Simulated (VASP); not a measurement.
# GaGeTe (R-3m) in VASP: equation of state

Aim: energy against volume of GaGeTe in PBEsol, for its equilibrium volume and stiffness.

All numbers are computed with VASP 6.6.1; they aren't measurements. Logs are shortened: lines on timing, memory, paths and dates and some standing lists are left out, and cuts for length are marked.

### Step 1. The structure

The structure is trigonal, space group R-3m (No. 166). The conventional cell has a = 4.072 Å, b = 4.072 Å, c = 36.015 Å, α = 90.00°, β = 90.00°, γ = 120.00°. Around Te (site symmetry 3m) lie 3 Ga at 2.67 Å. Around Ge (site symmetry 3m) lie 1 Ga at 2.44 Å and 3 Ge at 2.48 Å. Ga (site symmetry 3m) has 1 Ge at 2.44 Å and 3 Te at 2.67 Å as nearest neighbours.

The cell is a database's computed one.

### Step 2. Equation of state, PBEsol, 27.01 Å³/atom (volume scaled by 0.94)

The input, INCAR:

```
SYSTEM = GaGeTe
ALGO = Normal ; EDIFF = 1E-7
ENCUT = 520 ; GGA = PS
ISIF = 2 ; ISMEAR = -1
KPAR = 2 ; LASPH = .TRUE.
LCHARG = .FALSE. ; LREAL = .FALSE.
LWAVE = .FALSE. ; NBANDS = 42
NELM = 80 ; PREC = Accurate
SIGMA = 0.05
```

The input, KPOINTS:

```
k-points
0
G
  8 8 8
  0 0 0
```

The input, POSCAR:

```
GaGeTe
1.0
    1.9945181786      1.1515356073     11.7598413603
   -1.9945181786      1.1515356073     11.7598413603
    0.0000000000     -2.3030712146     11.7598413603
Te Ge Ga
2 2 2
Direct
    0.8863652500      0.8863652500      0.8863652500
    0.1136347500      0.1136347500      0.1136347500
    0.6777631300      0.6777631300      0.6777631300
    0.3222368700      0.3222368700      0.3222368700
    0.7454070300      0.7454070300      0.7454070300
    0.2545929700      0.2545929700      0.2545929700
```

Potentials or basis: VASP PAW PBE potentials, release 64 (Te, Ge_d, Ga_d).

Command:

```console
$ cat potpaw_PBE.64/Te/POTCAR potpaw_PBE.64/Ge_d/POTCAR potpaw_PBE.64/Ga_d/POTCAR > POTCAR
$ mpirun -np 2 vasp_std > vasp.out
```

OUTCAR:

```text
SYSTEM = GaGeTe
   EDIFF = 1E-7
   ENCUT = 520
   GGA = PS
   ISIF = 2
   ISMEAR = -1
   LASPH = .TRUE.
   LREAL = .FALSE.
   NELM = 80
   PREC = Accurate

 Found     65 irreducible k-points:

 Following reciprocal coordinates:
            Coordinates               Weight
  0.000000  0.000000  0.000000      1.000000
  0.125000 -0.000000  0.000000      6.000000
  0.250000 -0.000000  0.000000      6.000000
  0.375000  0.000000  0.000000      6.000000
  0.500000 -0.000000  0.000000      3.000000
  0.125000  0.125000  0.000000      6.000000
   k-points           NKPTS =     65   k-points in BZ     NKDIM =     65   number of bands    NBANDS=     42
   number of dos      NEDOS =    301   number of ions     NIONS =      6
   total plane-waves  NPLWV = 729000
   dimension x,y,z NGX =    90 NGY =   90 NGZ =   90
   dimension x,y,z NGXF=   180 NGYF=  180 NGZF=  180
   ions per type =               2   2   2
   NGX,Y,Z   is equivalent  to a cutoff of  12.49, 12.49, 12.49 a.u.
   NGXF,Y,Z  is equivalent  to a cutoff of  24.97, 24.97, 24.97 a.u.
 SYSTEM =  GaGeTe
   PREC   = accura    normal or accurate (medium, high low for compatibility)
   ISTART =      0    job   : 0-new  1-cont  2-samecut
   ICHARG =      2    charge: 1-file 2-atom 10-const
   ISPIN  =      1    spin polarized calculation?
   LNONCOLLINEAR =      F non collinear calculations
   LSORBIT =      F    spin-orbit coupling
   LASPH  =      T    aspherical Exc in radial PAW
   ENCUT  =  520.0 eV  38.22 Ry    6.18 a.u.  22.28 22.28 22.28*2*pi/ulx,y,z
   NELM   =     80;   NELMIN=  2; NELMDL= -5     # of ELM steps
   EDIFF  = 0.1E-06   stopping-criterion for ELM
   LREAL  =      F    real-space projection
   EDIFFG = 0.1E-05   stopping-criterion for IOM
   NSW    =      0    number of steps for IOM
   IBRION =     -1    ionic relax: 0-MD 1-quasi-New 2-CG
   NFREE  =      0    steps in history (QN), initial steepest desc. (CG)
   ISIF   =      2    stress and relaxation
   ISYM   =      2    0-nonsym 1-usesym 2-fastsym
   POTIM  = 0.5000    time-step for ionic-motion
   TEBEG  =    0.0;   TEEND  =   0.0 temperature during run
   PSTRESS=    0.0 pullay stress
   NELECT =      66.0000    total number of electrons
   NUPDOWN=      -1.0000    fix difference up-down
   EMIN   =  10.00;   EMAX   =-10.00  energy-range for DOS
   EFERMI =   0.00;   METHOD = LEGACY
   ISMEAR =    -1;   SIGMA  =   0.05  broadening in eV -4-tet -1-fermi 0-gaus
   EFERMI_NEDOS =   21; number of points for ismear=-14 and -15
   IALGO  =     38    algorithm
   IMIX   =      4    mixing-type and parameters
     AMIX     =   0.40;   BMIX     =  1.00
     AMIX_MAG =   1.60;   BMIX_MAG =  1.00
  volume/ion in A,a.u.               =      27.01       182.27
  Fermi-wavevector in a.u.,A,eV,Ry     =   1.213482  2.293149 20.035114  1.472539
  Thomas-Fermi vector in A             =   2.348933
   LORBIT       =      0    0 simple, 1 ext, 2 COOP (PROOUT), +10 PAW based schemes
   GGA     = PS    functional components
   LHFCALC =     F    Hartree Fock is set to
   AEXX    =    0.0000 exact exchange contribution
   IVDW    =     0    specifies the selected vdW correction
   LEPSILON=     F    determine dielectric tensor
   LRPA    =     F    only Hartree local field effects (RPA)
 non-spin polarized calculation
  energy-cutoff  :      520.00
  volume of cell :      162.06
 maximum number of plane-waves:      4411
 NGX is ok and might be reduce to    90
   NGX = 45   NGY = 45   NGZ = 45

 number of electron      66.0000030 magnetization

 Free energy of the ion-electron system (eV)
  ---------------------------------------------------
  ext. energy  EPLUGINS =         0.00000000
  ---------------------------------------------------
  free energy    TOTEN  =       -24.78189902 eV

  energy without entropy =      -24.78181981  energy(sigma->0) =      -24.78185942

 E-fermi :   5.0635     XC(G=0):  -9.4387

 val. band max:        4.8848802457   @ k =   0.5000   0.5000   0.5000
 cond. band min:       5.3714689455   @ k =   0.5000   0.5000   0.5000
 fundamental gap:      0.4865886998
 Fermi energy:         5.0634900745

 k-point     1 :       0.0000    0.0000    0.0000
  band No.  band energies     occupation
      1     -19.7969      2.00000
      2     -19.7969      2.00000
      3     -19.7232      2.00000
      4     -19.7232      2.00000
      5     -19.6695      2.00000
      6     -19.6384      2.00000
      7     -19.5383      2.00000
      8     -19.5383      2.00000
      9     -19.5122      2.00000
     10     -19.5122      2.00000
     11     -10.4856      2.00000
     12     -10.4856      2.00000
     13     -10.4854      2.00000
     14     -10.4854      2.00000
     15     -10.4818      2.00000
     16     -10.4692      2.00000
     17     -10.4153      2.00000
     18     -10.4153      2.00000
     19     -10.4149      2.00000
     20     -10.4149      2.00000
     21      -8.2502      2.00000
     22      -8.0333      2.00000
     23      -6.9453      2.00000
     24      -2.2044      2.00000
     25      -0.7609      2.00000
     26       2.2163      2.00000
     27       3.5146      2.00000
     28       3.5146      2.00000
     29       3.6881      2.00000
     30       3.6881      2.00000
     31       3.7691      2.00000
     32       4.1938      2.00000
     33       4.1938      2.00000
     34       5.5024      0.00031
     35       6.2255      0.00000
     36       6.5316      0.00000
     37       7.5296      0.00000
     38       7.5296      0.00000
     39       8.4792      0.00000
     40       8.4792      0.00000
     41       8.8738      0.00000
     42       8.8738      0.00000

 k-point     2 :       0.1250   -0.0000    0.0000
  band No.  band energies     occupation
      1     -19.8027      2.00000
      2     -19.7997      2.00000
      3     -19.7176      2.00000
      4     -19.7123      2.00000
      5     -19.6732      2.00000
      6     -19.6339      2.00000
      7     -19.5506      2.00000
      8     -19.5484      2.00000
      9     -19.5059      2.00000
     10     -19.5029      2.00000
     11     -10.5038      2.00000
     12     -10.5020      2.00000
     13     -10.4820      2.00000
     14     -10.4818      2.00000
     15     -10.4717      2.00000
     16     -10.4615      2.00000
     17     -10.4190      2.00000
     18     -10.4186      2.00000
     19     -10.4156      2.00000
     20     -10.4152      2.00000
     21      -8.0816      2.00000
     22      -7.8719      2.00000
     23      -6.7789      2.00000
     24      -2.1810      2.00000
     25      -0.6814      2.00000
     26       1.7137      2.00000
     27       2.2374      2.00000
     28       2.4084      2.00000
     29       3.1827      2.00000
     30       3.2940      2.00000
     31       3.3647      2.00000
     32       3.9379      2.00000
     33       4.0566      2.00000
     34       6.4476      0.00000
     35       6.7602      0.00000
     36       7.0979      0.00000
     37       7.4829      0.00000
     38       7.9298      0.00000
     39       8.4767      0.00000
     40       8.7762      0.00000
     41       8.8458      0.00000
     42       9.5515      0.00000

 k-point     3 :       0.2500   -0.0000    0.0000
  band No.  band energies     occupation
      1     -19.8120      2.00000
      2     -19.8005      2.00000
      3     -19.7148      2.00000
      4     -19.6904      2.00000
      5     -19.6837      2.00000
      6     -19.6173      2.00000
      7     -19.5701      2.00000
      8     -19.5590      2.00000
      9     -19.5037      2.00000
     10     -19.4911      2.00000
     11     -10.5328      2.00000
     12     -10.5316      2.00000
     13     -10.4736      2.00000
     14     -10.4734      2.00000
     15     -10.4616      2.00000
     16     -10.4529      2.00000
     17     -10.4258      2.00000
     18     -10.4253      2.00000
     19     -10.4158      2.00000
     20     -10.4154      2.00000
     21      -7.6092      2.00000
     22      -7.4252      2.00000
     23      -6.3000      2.00000
     24      -2.3200      2.00000
     25      -0.8084      2.00000
     26       0.1001      2.00000
     27       0.9607      2.00000
     28       1.1121      2.00000
     29       2.5877      2.00000
     30       2.7623      2.00000
     31       2.8863      2.00000
     32       3.4196      2.00000
     33       3.8887      2.00000
     34       5.9982      0.00000
     35       6.3062      0.00000
     36       6.7951      0.00000
     37       7.5023      0.00000
     38       8.4366      0.00000
     39       9.1106      0.00000
     40       9.4654      0.00000
     41       9.6143      0.00000
     42      10.3697      0.00000

 k-point     4 :       0.3750    0.0000    0.0000
  band No.  band energies     occupation
      1     -19.8179      2.00000
      2     -19.7926      2.00000
      3     -19.7276      2.00000
      4     -19.6947      2.00000
      5     -19.6711      2.00000
      6     -19.5916      2.00000
      7     -19.5858      2.00000
      8     -19.5598      2.00000
      9     -19.5134      2.00000
     10     -19.4837      2.00000
     11     -10.5582      2.00000
     12     -10.5573      2.00000
     13     -10.4661      2.00000
     14     -10.4658      2.00000
     15     -10.4539      2.00000
     16     -10.4476      2.00000
     17     -10.4308      2.00000
     18     -10.4298      2.00000
     19     -10.4152      2.00000
     20     -10.4147      2.00000
     21      -6.9693      2.00000
     22      -6.8416      2.00000
     23      -5.6067      2.00000
     24      -3.0146      2.00000
     25      -1.7678      2.00000
     26      -1.4410      2.00000
     27       0.7684      2.00000
     28       1.1736      2.00000
     29       2.1356      2.00000
     30       2.2985      2.00000
     31       2.3153      2.00000
     32       3.0005      2.00000
     33       3.4225      2.00000
     34       5.6411      0.00002
     35       6.1194      0.00000
     36       6.4185      0.00000
     37       6.6704      0.00000
     38       8.2554      0.00000
     39       8.4977      0.00000
     40       9.2783      0.00000
     41      10.0502      0.00000
     42      10.2127      0.00000

 k-point     5 :       0.5000   -0.0000    0.0000
  band No.  band energies     occupation
      1     -19.8197      2.00000
      2     -19.7840      2.00000
      3     -19.7406      2.00000
      4     -19.6980      2.00000
      5     -19.6635      2.00000
      6     -19.5919      2.00000
      7     -19.5793      2.00000
      8     -19.5528      2.00000
      9     -19.5251      2.00000
     10     -19.4814      2.00000
     11     -10.5680      2.00000
     12     -10.5673      2.00000
     13     -10.4633      2.00000
     14     -10.4630      2.00000
     15     -10.4511      2.00000
     16     -10.4462      2.00000
     17     -10.4323      2.00000
     18     -10.4310      2.00000
     19     -10.4145      2.00000
     20     -10.4141      2.00000
     21      -6.5949      2.00000
     22      -6.5228      2.00000
     23      -5.1409      2.00000
     24      -3.5742      2.00000
     25      -2.2569      2.00000
     26      -2.2136      2.00000
     27       1.2159      2.00000
     28       1.3624      2.00000
     29       1.8634      2.00000
     30       1.9732      2.00000
     31       2.1313      2.00000
     32       2.8470      2.00000
     33       2.9679      2.00000
     34       5.8334      0.00000
     35       5.9542      0.00000
     36       6.0458      0.00000
     37       6.6066      0.00000
     38       7.7589      0.00000
     39       8.4582      0.00000
     40       9.3227      0.00000
     41       9.6700      0.00000
     42      10.1355      0.00000

 k-point     6 :       0.1250    0.1250    0.0000
  band No.  band energies     occupation
      1     -19.8027      2.00000
      2     -19.7997      2.00000
      3     -19.7176      2.00000
      4     -19.7123      2.00000
      5     -19.6732      2.00000
      6     -19.6339      2.00000
      7     -19.5506      2.00000
      8     -19.5484      2.00000
      9     -19.5059      2.00000
     10     -19.5029      2.00000
     11     -10.5038      2.00000
     12     -10.5021      2.00000
     13     -10.4820      2.00000
     14     -10.4818      2.00000
     15     -10.4717      2.00000
     16     -10.4615      2.00000
     17     -10.4190      2.00000
     18     -10.4186      2.00000
     19     -10.4156      2.00000
     20     -10.4152      2.00000
     21      -8.0793      2.00000
     22      -7.8751      2.00000
     23      -6.7774      2.00000
     24      -2.1901      2.00000
     25      -0.6607      2.00000
     26       1.6545      2.00000
     27       2.2529      2.00000
     28       2.4974      2.00000
     29       3.1657      2.00000
     30       3.2032      2.00000
     31       3.3924      2.00000
     32       3.9258      2.00000
     33       4.0692      2.00000
     34       6.5163      0.00000
     35       6.7594      0.00000
     36       7.1260      0.00000
     37       7.4412      0.00000
     38       7.9300      0.00000
     39       8.4160      0.00000
     40       8.7862      0.00000
     41       8.8622      0.00000
     42       9.5305      0.00000

 [... further k-points ...]

------------------------ aborting loop because EDIFF is reached ----------------------------------------

  FORCE on cell =-STRESS in cart. coord.  units (eV):
  Direction    XX          YY          ZZ          XY          YZ          ZX
  --------------------------------------------------------------------------------------
  -------------------------------------------------------------------------------------
  Total        2.9371094      2.9371094      2.9550173      0.0000000      0.0000000     -0.0000000
  in kB       29.0377275     29.0377275     29.2147736      0.0000000      0.0000000     -0.0000000
  external PRESSURE =      29.0967429 kB  Pullay stress =       0.0000000 kB

 VOLUME and BASIS-vectors are now :
 -----------------------------------------------------------------------------
  energy-cutoff  :      520.00
  volume of cell :      162.06
      direct lattice vectors                 reciprocal lattice vectors
     1.994518179  1.151535607 11.759841360     0.250687111  0.144734271  0.028345054
    -1.994518179  1.151535607 11.759841360    -0.250687111  0.144734271  0.028345054
     0.000000000 -2.303071215 11.759841360     0.000000000 -0.289468542  0.028345054

 POSITION                                       TOTAL-FORCE (eV/Angst)
 -----------------------------------------------------------------------------------
      0.00000      0.00000     31.27054         0.000000     -0.000000     -0.508024
      0.00000      0.00000      4.00898         0.000000      0.000000      0.508024
      0.00000      0.00000     23.91116         0.000000     -0.000000     -0.023139
      0.00000      0.00000     11.36836         0.000000     -0.000000      0.023139
      0.00000      0.00000     26.29761         0.000000      0.000000     -0.122200
      0.00000      0.00000      8.98192         0.000000     -0.000000      0.122200
 -----------------------------------------------------------------------------------
    total drift:                               -0.000000      0.000000     -0.000000

  FREE ENERGIE OF THE ION-ELECTRON SYSTEM (eV)
  ---------------------------------------------------
  free  energy   TOTEN  =       -24.7818990221 eV

  energy  without entropy=      -24.7818198143  energy(sigma->0) =      -24.78185942
```

It took 39 min on 2 MPI ranks of Intel Xeon Platinum 8559C (Emerald Rapids), shared host; peak memory 1.6 GiB.

What came out:

```yaml
Free_energy: -24.7819 eV
Pressure: 2.9 GPa
Largest_force: 0.508 eV/Å
Band_gap_on_the_k_mesh: 0.49 eV, direct
```

Caveat: the PAW data sets were made with another functional, which shifts forces and pressure a little; spin-orbit coupling is left out, which moves the levels of the heavy elements.

### Step 3. Equation of state, PBEsol, 27.58 Å³/atom (volume scaled by 0.96)

INCAR is that of step 2.

KPOINTS is that of step 2.

Changes to POSCAR since step 2:

```diff
@@ -2,5 +2,5 @@
 1.0
-    1.9945181786      1.1515356073     11.7598413603
-   -1.9945181786      1.1515356073     11.7598413603
-    0.0000000000     -2.3030712146     11.7598413603
+    2.0085645440      1.1596452802     11.8426598731
+   -2.0085645440      1.1596452802     11.8426598731
+    0.0000000000     -2.3192905603     11.8426598731
 Te Ge Ga
```

Potentials or basis: VASP PAW PBE potentials, release 64 (Te, Ge_d, Ga_d).

Command:

```console
$ cat potpaw_PBE.64/Te/POTCAR potpaw_PBE.64/Ge_d/POTCAR potpaw_PBE.64/Ga_d/POTCAR > POTCAR
$ mpirun -np 2 vasp_std > vasp.out
```

Run time: 42 min. Hardware: 2 MPI ranks of Intel Xeon Platinum 8559C (Emerald Rapids), shared host; peak memory 1.6 GiB.

It converged, with:

```yaml
Free_energy: -24.8307 eV
Pressure: 1.6 GPa
Largest_force: 0.342 eV/Å
Band_gap_on_the_k_mesh: 0.39 eV, direct
```

Caveat: the PAW data sets were made with another functional, which shifts forces and pressure a little; spin-orbit coupling is left out, which moves the levels of the heavy elements.

### Step 4. Equation of state, PBEsol, 28.16 Å³/atom (volume scaled by 0.98)

INCAR is that of step 3.

KPOINTS is that of step 3.

Changes to POSCAR since step 3:

```diff
@@ -2,5 +2,5 @@
 1.0
-    2.0085645440      1.1596452802     11.8426598731
-   -2.0085645440      1.1596452802     11.8426598731
-    0.0000000000     -2.3192905603     11.8426598731
+    2.0224171510      1.1676430866     11.9243359705
+   -2.0224171510      1.1676430866     11.9243359705
+    0.0000000000     -2.3352861731     11.9243359705
 Te Ge Ga
```

Command:

```console
$ cat potpaw_PBE.64/Te/POTCAR potpaw_PBE.64/Ge_d/POTCAR potpaw_PBE.64/Ga_d/POTCAR > POTCAR
$ mpirun -np 2 vasp_std > vasp.out
```

Run time: 35 min. Hardware: 2 MPI ranks of Intel Xeon Platinum 8559C (Emerald Rapids), shared host; peak memory 1.7 GiB.

The run converged. Its results:

```
Free energy            : -24.8534 eV
Pressure               : 0.5 GPa
Largest force          : 0.188 eV/Å
Band gap on the k mesh : 0.30 eV, direct
```

Caveat: the PAW data sets were made with another functional, which shifts forces and pressure a little; spin-orbit coupling is left out, which moves the levels of the heavy elements.

### Step 5. Equation of state, PBEsol, 29.31 Å³/atom (volume scaled by 1.02)

INCAR is that of step 4.

KPOINTS is that of step 4.

Changes to POSCAR since step 4:

```diff
@@ -2,5 +2,5 @@
 1.0
-    2.0224171510      1.1676430866     11.9243359705
-   -2.0224171510      1.1676430866     11.9243359705
-    0.0000000000     -2.3352861731     11.9243359705
+    2.0495669296      1.1833180186     12.0844132729
+   -2.0495669296      1.1833180186     12.0844132729
+    0.0000000000     -2.3666360371     12.0844132729
 Te Ge Ga
```

Command:

```console
$ cat potpaw_PBE.64/Te/POTCAR potpaw_PBE.64/Ge_d/POTCAR potpaw_PBE.64/Ga_d/POTCAR > POTCAR
$ mpirun -np 2 vasp_std > vasp.out
```

Run time: 47 min. Hardware: 2 MPI ranks of Intel Xeon Platinum 8559C (Emerald Rapids), shared host; peak memory 2 GiB.

The run converged. Its results:

```yaml
Free_energy: -24.8313 eV
Pressure: -1.4 GPa
Largest_force: 0.084 eV/Å
Band_gap_on_the_k_mesh: 0.14 eV, direct
```

Caveat: the PAW data sets were made with another functional, which shifts forces and pressure a little; spin-orbit coupling is left out, which moves the levels of the heavy elements.

### Step 6. Equation of state, PBEsol

Potentials or basis: VASP PAW PBE potentials, release 64 (Te, Ge_d, Ga_d).

No new run: the results of the series are fitted here.

What came out:

```yaml
Equilibrium_volume: 28.43 Å³/atom
Bulk_modulus_at_fixed_shape_and_positions: 51 GPa
Pressure_derivative_of_the_bulk_modulus: "4.8 (rough: it moves with the points fitted)"
```

Energy against volume, from the lowest point:
| volume (Å³/atom) | energy (meV/atom) |
| --- | --- |
| 27.010 | 11.91 |
| 27.584 | 3.77 |
| 28.159 | 0.00 |
| 28.734 | 0.11 |
| 29.308 | 3.68 |

Caveat: the cell was scaled at fixed shape and fractional positions, which overstates the stiffness of a crystal with free parameters, most of all of layers and chains; the PAW data sets were made with another functional, which shifts forces and pressure a little.
